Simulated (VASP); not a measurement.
# FeTeAs (P2_1/c) in VASP: single point with LDA

Aim: the single point of FeTeAs with LDA.

Everything below comes from runs of VASP 6.6.1. Logs are shortened: lines on timing, memory, paths and dates and some standing lists are left out, and cuts for length are marked.

## Step 1: The cell of the first run

It takes space group P2_1/c (No. 14, monoclinic). The conventional cell has a = 6.099 Å, b = 5.989 Å, c = 6.140 Å, α = 90.00°, β = 114.60°, γ = 90.00°. Within 3.0 Å of Fe (site symmetry 1) lie 3 As at 2.29 to 2.30 Å and 3 Te at 2.51 to 2.53 Å and 1 Fe at 2.80 Å. Te (site symmetry 1) has 3 Fe at 2.51 to 2.53 Å and 7 As at 2.70 to 3.56 Å and 5 Te at 3.33 to 3.50 Å within 3.6 Å. Within 3.0 Å of As (site symmetry 1) lie 3 Fe at 2.29 to 2.30 Å and 1 Te at 2.70 Å.

## Step 2: Single point, LDA

File INCAR:

```
ALGO = Normal ; EDIFF = 1E-6
ENCUT = 520 ; GGA = CA
ISIF = 2 ; ISMEAR = -1
LASPH = T ; LCHARG = F
LREAL = F ; LWAVE = F
NBANDS = 50 ; NELM = 100
PREC = Accurate ; SIGMA = 0.01
```

File KPOINTS:

```
k-points
0
Gamma
  5 5 5
```

File POSCAR:

```
FeTeAs
1.0
    6.0986730668      0.0000000000     -0.0298935049
    0.0000000000      5.9891235504      0.0000000000
   -2.5286686465      0.0000000000      5.5948010142
Fe Te As
4 4 4
Direct
    0.2845412354      0.9915281012      0.2929242047
    0.7154587646      0.4915281012      0.2070757953
    0.7154587646      0.0084718988      0.7070757953
    0.2845412354      0.5084718988      0.7929242047
    0.1525082941      0.3691710392      0.3676569533
    0.8474917059      0.8691710392      0.1323430467
    0.8474917059      0.6308289608      0.6323430467
    0.1525082941      0.1308289608      0.8676569533
    0.3571788305      0.6511067508      0.1621669421
    0.6428211695      0.1511067508      0.3378330579
    0.6428211695      0.3488932492      0.8378330579
    0.3571788305      0.8488932492      0.6621669421
```

Potentials or basis: VASP PAW LDA potentials, release 64 (Fe, Te, As).

The run is started by

```bash
$ cat potpaw_LDA.64/Fe/POTCAR potpaw_LDA.64/Te/POTCAR potpaw_LDA.64/As/POTCAR > POTCAR
$ mpirun -np 1 vasp_std > vasp.out
```

OUTCAR:

```text
EDIFF = 1E-6
   ENCUT = 520
   GGA = CA
   ISIF = 2
   ISMEAR = -1
   LASPH = T
   LREAL = F
   NELM = 100
   PREC = Accurate

 ion  position               nearest neighbor table
   1  0.285  0.992  0.293-  12 2.29  10 2.29   9 2.30   5 2.51   8 2.53   6 2.53   3 2.80
   2  0.715  0.492  0.207-  11 2.29   9 2.29  10 2.30   6 2.51   7 2.53   5 2.53   4 2.80
   3  0.715  0.008  0.707-  10 2.29  12 2.29  11 2.30   7 2.51   6 2.53   8 2.53   1 2.80
   4  0.285  0.508  0.793-   9 2.29  11 2.29  12 2.30   8 2.51   5 2.53   7 2.53   2 2.80
   5  0.153  0.369  0.368-   1 2.51   4 2.53   2 2.53   9 2.70  11 3.18   7 3.33   8 3.39   8 3.39
                             6 3.50   6 3.50
   6  0.847  0.869  0.132-   2 2.51   3 2.53   1 2.53  10 2.70  12 3.18   8 3.33   7 3.39   7 3.39
                             5 3.50   5 3.50
   7  0.847  0.631  0.632-   3 2.51   2 2.53   4 2.53  11 2.70   9 3.18   5 3.33   6 3.39   6 3.39
                             8 3.50   8 3.50
   8  0.153  0.131  0.868-   4 2.51   1 2.53   3 2.53  12 2.70  10 3.18   6 3.33   5 3.39   5 3.39
                             7 3.50   7 3.50
   9  0.357  0.651  0.162-   4 2.29   2 2.29   1 2.30   5 2.70   7 3.18
  10  0.643  0.151  0.338-   3 2.29   1 2.29   2 2.30   6 2.70   8 3.18
  11  0.643  0.349  0.838-   2 2.29   4 2.29   3 2.30   7 2.70   5 3.18
  12  0.357  0.849  0.662-   1 2.29   3 2.29   4 2.30   8 2.70   6 3.18

  LATTYP: Found a simple monoclinic cell.
 ALAT       =     6.0987463300
 B/A-ratio  =     0.9820253584
 C/A-ratio  =     1.0067157297
 COS(beta)  =    -0.4163167643

  Lattice vectors:

 A1 = (   6.0986730668,   0.0000000000,  -0.0298935049)
 A2 = (   0.0000000000,   5.9891235504,   0.0000000000)
 A3 = (  -2.5286686465,   0.0000000000,   5.5948010142)

Analysis of symmetry for initial positions (statically):
=====================================================================
 Subroutine PRICEL returns:
 Original cell was already a primitive cell.

 Routine SETGRP: Setting up the symmetry group for a
 simple monoclinic supercell.

 Subroutine GETGRP returns: Found  4 space group operations
 (whereof  2 operations were pure point group operations)
 out of a pool of  4 trial point group operations.

The static configuration has the point symmetry S_2 .
 The point group associated with its full space group is C_2h.

Analysis of symmetry for dynamics (positions and initial velocities):
=====================================================================
 Subroutine PRICEL returns:
 Original cell was already a primitive cell.

[... 141 lines left out ...]
   EMIN   =  10.00;   EMAX   =-10.00  energy-range for DOS
   EFERMI =   0.00;   METHOD = LEGACY
   ISMEAR =    -1;   SIGMA  =   0.01  broadening in eV -4-tet -1-fermi 0-gaus
   EFERMI_NEDOS =   21; number of points for ismear=-14 and -15
   IALGO  =     38    algorithm
   IMIX   =      4    mixing-type and parameters
     AMIX     =   0.40;   BMIX     =  1.00
     AMIX_MAG =   1.60;   BMIX_MAG =  1.00
  volume/ion in A,a.u.               =      16.99       114.67
  Fermi-wavevector in a.u.,A,eV,Ry     =   1.178165  2.226408 18.885867  1.388072
  Thomas-Fermi vector in A             =   2.314498
   LORBIT       =      0    0 simple, 1 ext, 2 COOP (PROOUT), +10 PAW based schemes
   GGA     = CA    functional components
   LHFCALC =     F    Hartree Fock is set to
   AEXX    =    0.0000 exact exchange contribution
   IVDW    =     0    specifies the selected vdW correction
   LEPSILON=     F    determine dielectric tensor
   LRPA    =     F    only Hartree local field effects (RPA)
 non-spin polarized calculation
  energy-cutoff  :      520.00
  volume of cell :      203.90
 maximum number of plane-waves:      5504
 NGX is ok and might be reduce to    48
   NGX = 23   NGY = 23   NGZ = 23

 number of electron      76.0000008 magnetization

 Free energy of the ion-electron system (eV)
  ---------------------------------------------------
  ext. energy  EPLUGINS =         0.00000000
  ---------------------------------------------------
  free energy    TOTEN  =       -78.74200888 eV

  energy without entropy =      -78.74200888  energy(sigma->0) =      -78.74200888

 E-fermi :   8.4319     XC(G=0): -11.6516

 val. band max:        8.2166740151   @ k =  -0.0000   0.0000   0.4000
 cond. band min:       8.9491101775   @ k =  -0.4000   0.4000   0.4000
 fundamental gap:      0.7324361624
 Fermi energy:         8.4319383897

 k-point     1 :       0.0000    0.0000    0.0000
  band No.  band energies     occupation
      1      -6.3024      2.00000
      2      -3.3893      2.00000
      3      -3.3762      2.00000
      4      -3.3287      2.00000
      5      -2.6852      2.00000
      6      -2.0603      2.00000
[... 1261 lines left out ...]
     49      11.7781      0.00000
     50      12.1606      0.00000

 [... further k-points ...]

------------------------ aborting loop because EDIFF is reached ----------------------------------------

  FORCE on cell =-STRESS in cart. coord.  units (eV):
  Direction    XX          YY          ZZ          XY          YZ          ZX
  --------------------------------------------------------------------------------------
  -------------------------------------------------------------------------------------
  Total        0.3815629      0.4529080      0.3455222      0.0000000      0.0000000     -0.1543711
  in kB        2.9981724      3.5587746      2.7149790      0.0000000      0.0000000     -1.2129879
  external PRESSURE =       3.0906420 kB  Pullay stress =       0.0000000 kB

 VOLUME and BASIS-vectors are now :
 -----------------------------------------------------------------------------
  energy-cutoff  :      520.00
  volume of cell :      203.90
      direct lattice vectors                 reciprocal lattice vectors
     6.098673067  0.000000000 -0.029893505     0.164334158  0.000000000  0.074273711
     0.000000000  5.989123550  0.000000000     0.000000000  0.166969339  0.000000000
    -2.528668646  0.000000000  5.594801014     0.000878052  0.000000000  0.179134217

 POSITION                                       TOTAL-FORCE (eV/Angst)
 -----------------------------------------------------------------------------------
      0.99462      5.93838      1.63035        -0.027365      0.025363     -0.033960
      3.83972      2.94382      1.13716         0.027365      0.025363      0.033960
      2.57539      0.05074      3.93456         0.027365     -0.025363      0.033960
     -0.26972      3.04530      4.42775        -0.027365     -0.025363     -0.033960
      0.00042      2.21101      2.05241        -0.013189     -0.017058      0.004504
      4.83392      5.20557      0.71510         0.013189     -0.017058     -0.004504
      3.56959      3.77811      3.51250         0.013189      0.017058     -0.004504
     -1.26392      0.78355      4.84981        -0.013189      0.017058      0.004504
      1.76825      3.89956      0.89661        -0.019150      0.016229      0.002308
      3.06609      0.90500      1.87089         0.019150      0.016229     -0.002308
      1.80175      2.08956      4.66829         0.019150     -0.016229     -0.002308
      0.50392      5.08413      3.69401        -0.019150     -0.016229      0.002308
 -----------------------------------------------------------------------------------
    total drift:                               -0.000000     -0.000000      0.000000

  FREE ENERGIE OF THE ION-ELECTRON SYSTEM (eV)
  ---------------------------------------------------
  free  energy   TOTEN  =       -78.7420088782 eV

  energy  without entropy=      -78.7420088782  energy(sigma->0) =      -78.74200888
```

OSZICAR:

```text
N       E                     dE             d eps       ncg     rms          rms(c)
DAV:   1     0.623889764171E+03    0.62389E+03   -0.29699E+04  3900   0.149E+03
DAV:   2    -0.641240354035E+01   -0.63030E+03   -0.60873E+03  3900   0.366E+02
DAV:   3    -0.788643895591E+02   -0.72452E+02   -0.67256E+02  5200   0.133E+02
DAV:   4    -0.835849815696E+02   -0.47206E+01   -0.46522E+01  5536   0.356E+01
DAV:   5    -0.837151494027E+02   -0.13017E+00   -0.12989E+00  5888   0.591E+00    0.268E+01
DAV:   6    -0.945707279128E+02   -0.10856E+02   -0.91146E+01  5868   0.111E+02    0.375E+01
DAV:   7    -0.787854239833E+02    0.15785E+02   -0.58620E+01  5876   0.108E+02    0.117E+01
DAV:   8    -0.790199829515E+02   -0.23456E+00   -0.75838E+00  4432   0.103E+01    0.649E+00
DAV:   9    -0.787551556047E+02    0.26483E+00   -0.85104E-01  5908   0.100E+01    0.364E+00
DAV:  10    -0.787557663846E+02   -0.61078E-03   -0.62118E-02  5704   0.164E+00    0.163E+00
DAV:  11    -0.787417955115E+02    0.13971E-01   -0.45081E-02  6088   0.250E+00    0.134E-01
DAV:  12    -0.787420623381E+02   -0.26683E-03   -0.30746E-03  4672   0.242E-01    0.171E-01
DAV:  13    -0.787420202476E+02    0.42091E-04   -0.23122E-04  6066   0.119E-01    0.634E-02
DAV:  14    -0.787420110252E+02    0.92223E-05   -0.30952E-05  5792   0.277E-02    0.305E-02
DAV:  15    -0.787420088341E+02    0.21911E-05   -0.82412E-06  5526   0.224E-02    0.626E-03
DAV:  16    -0.787420088782E+02   -0.44070E-07   -0.62177E-07  2616   0.540E-03
   1 F= -.78742009E+02 E0= -.78742009E+02  d E =-.158745E-10
```

stdout:

```text
POSCAR found type information on POSCAR FeTeAs
 POSCAR found :  3 types and      12 ions
 scaLAPACK will be used
 LDA part: xc-table for (Slater(with rela. corr.)+CA(PZ))
 , standard interpolation
 POSCAR, INCAR and KPOINTS ok, starting setup
 FFT: planning ... GRIDC
 FFT: planning ... GRID_SOFT
 FFT: planning ... GRID
 WAVECAR not read
 entering main loop
```

Run time: 6.9 min. Hardware: 1 thread of Intel Xeon Platinum 8375C at 2.90GHz (Ice Lake), shared host; peak memory 0.47 GiB.

Results:

* Free energy: -78.7420 eV
* Pressure: 0.3 GPa
* Largest force: 0.050 eV/Å
* Band gap on the k mesh: 0.73 eV (least direct gap 0.83 eV)

Forces in eV/Å, atoms in the order of the input:
```
Fe  -0.027  0.025 -0.034
Fe   0.027  0.025  0.034
Fe   0.027 -0.025  0.034
Fe  -0.027 -0.025 -0.034
Te  -0.013 -0.017  0.005
Te   0.013 -0.017 -0.005
Te   0.013  0.017 -0.005
Te  -0.013  0.017  0.005
As  -0.019  0.016  0.002
As   0.019  0.016 -0.002
As   0.019 -0.016 -0.002
As  -0.019 -0.016  0.002
```

Caveat: semilocal functionals underestimate gaps, and a narrow one can read as zero; spin-orbit coupling is left out, which moves the levels of the heavy elements.
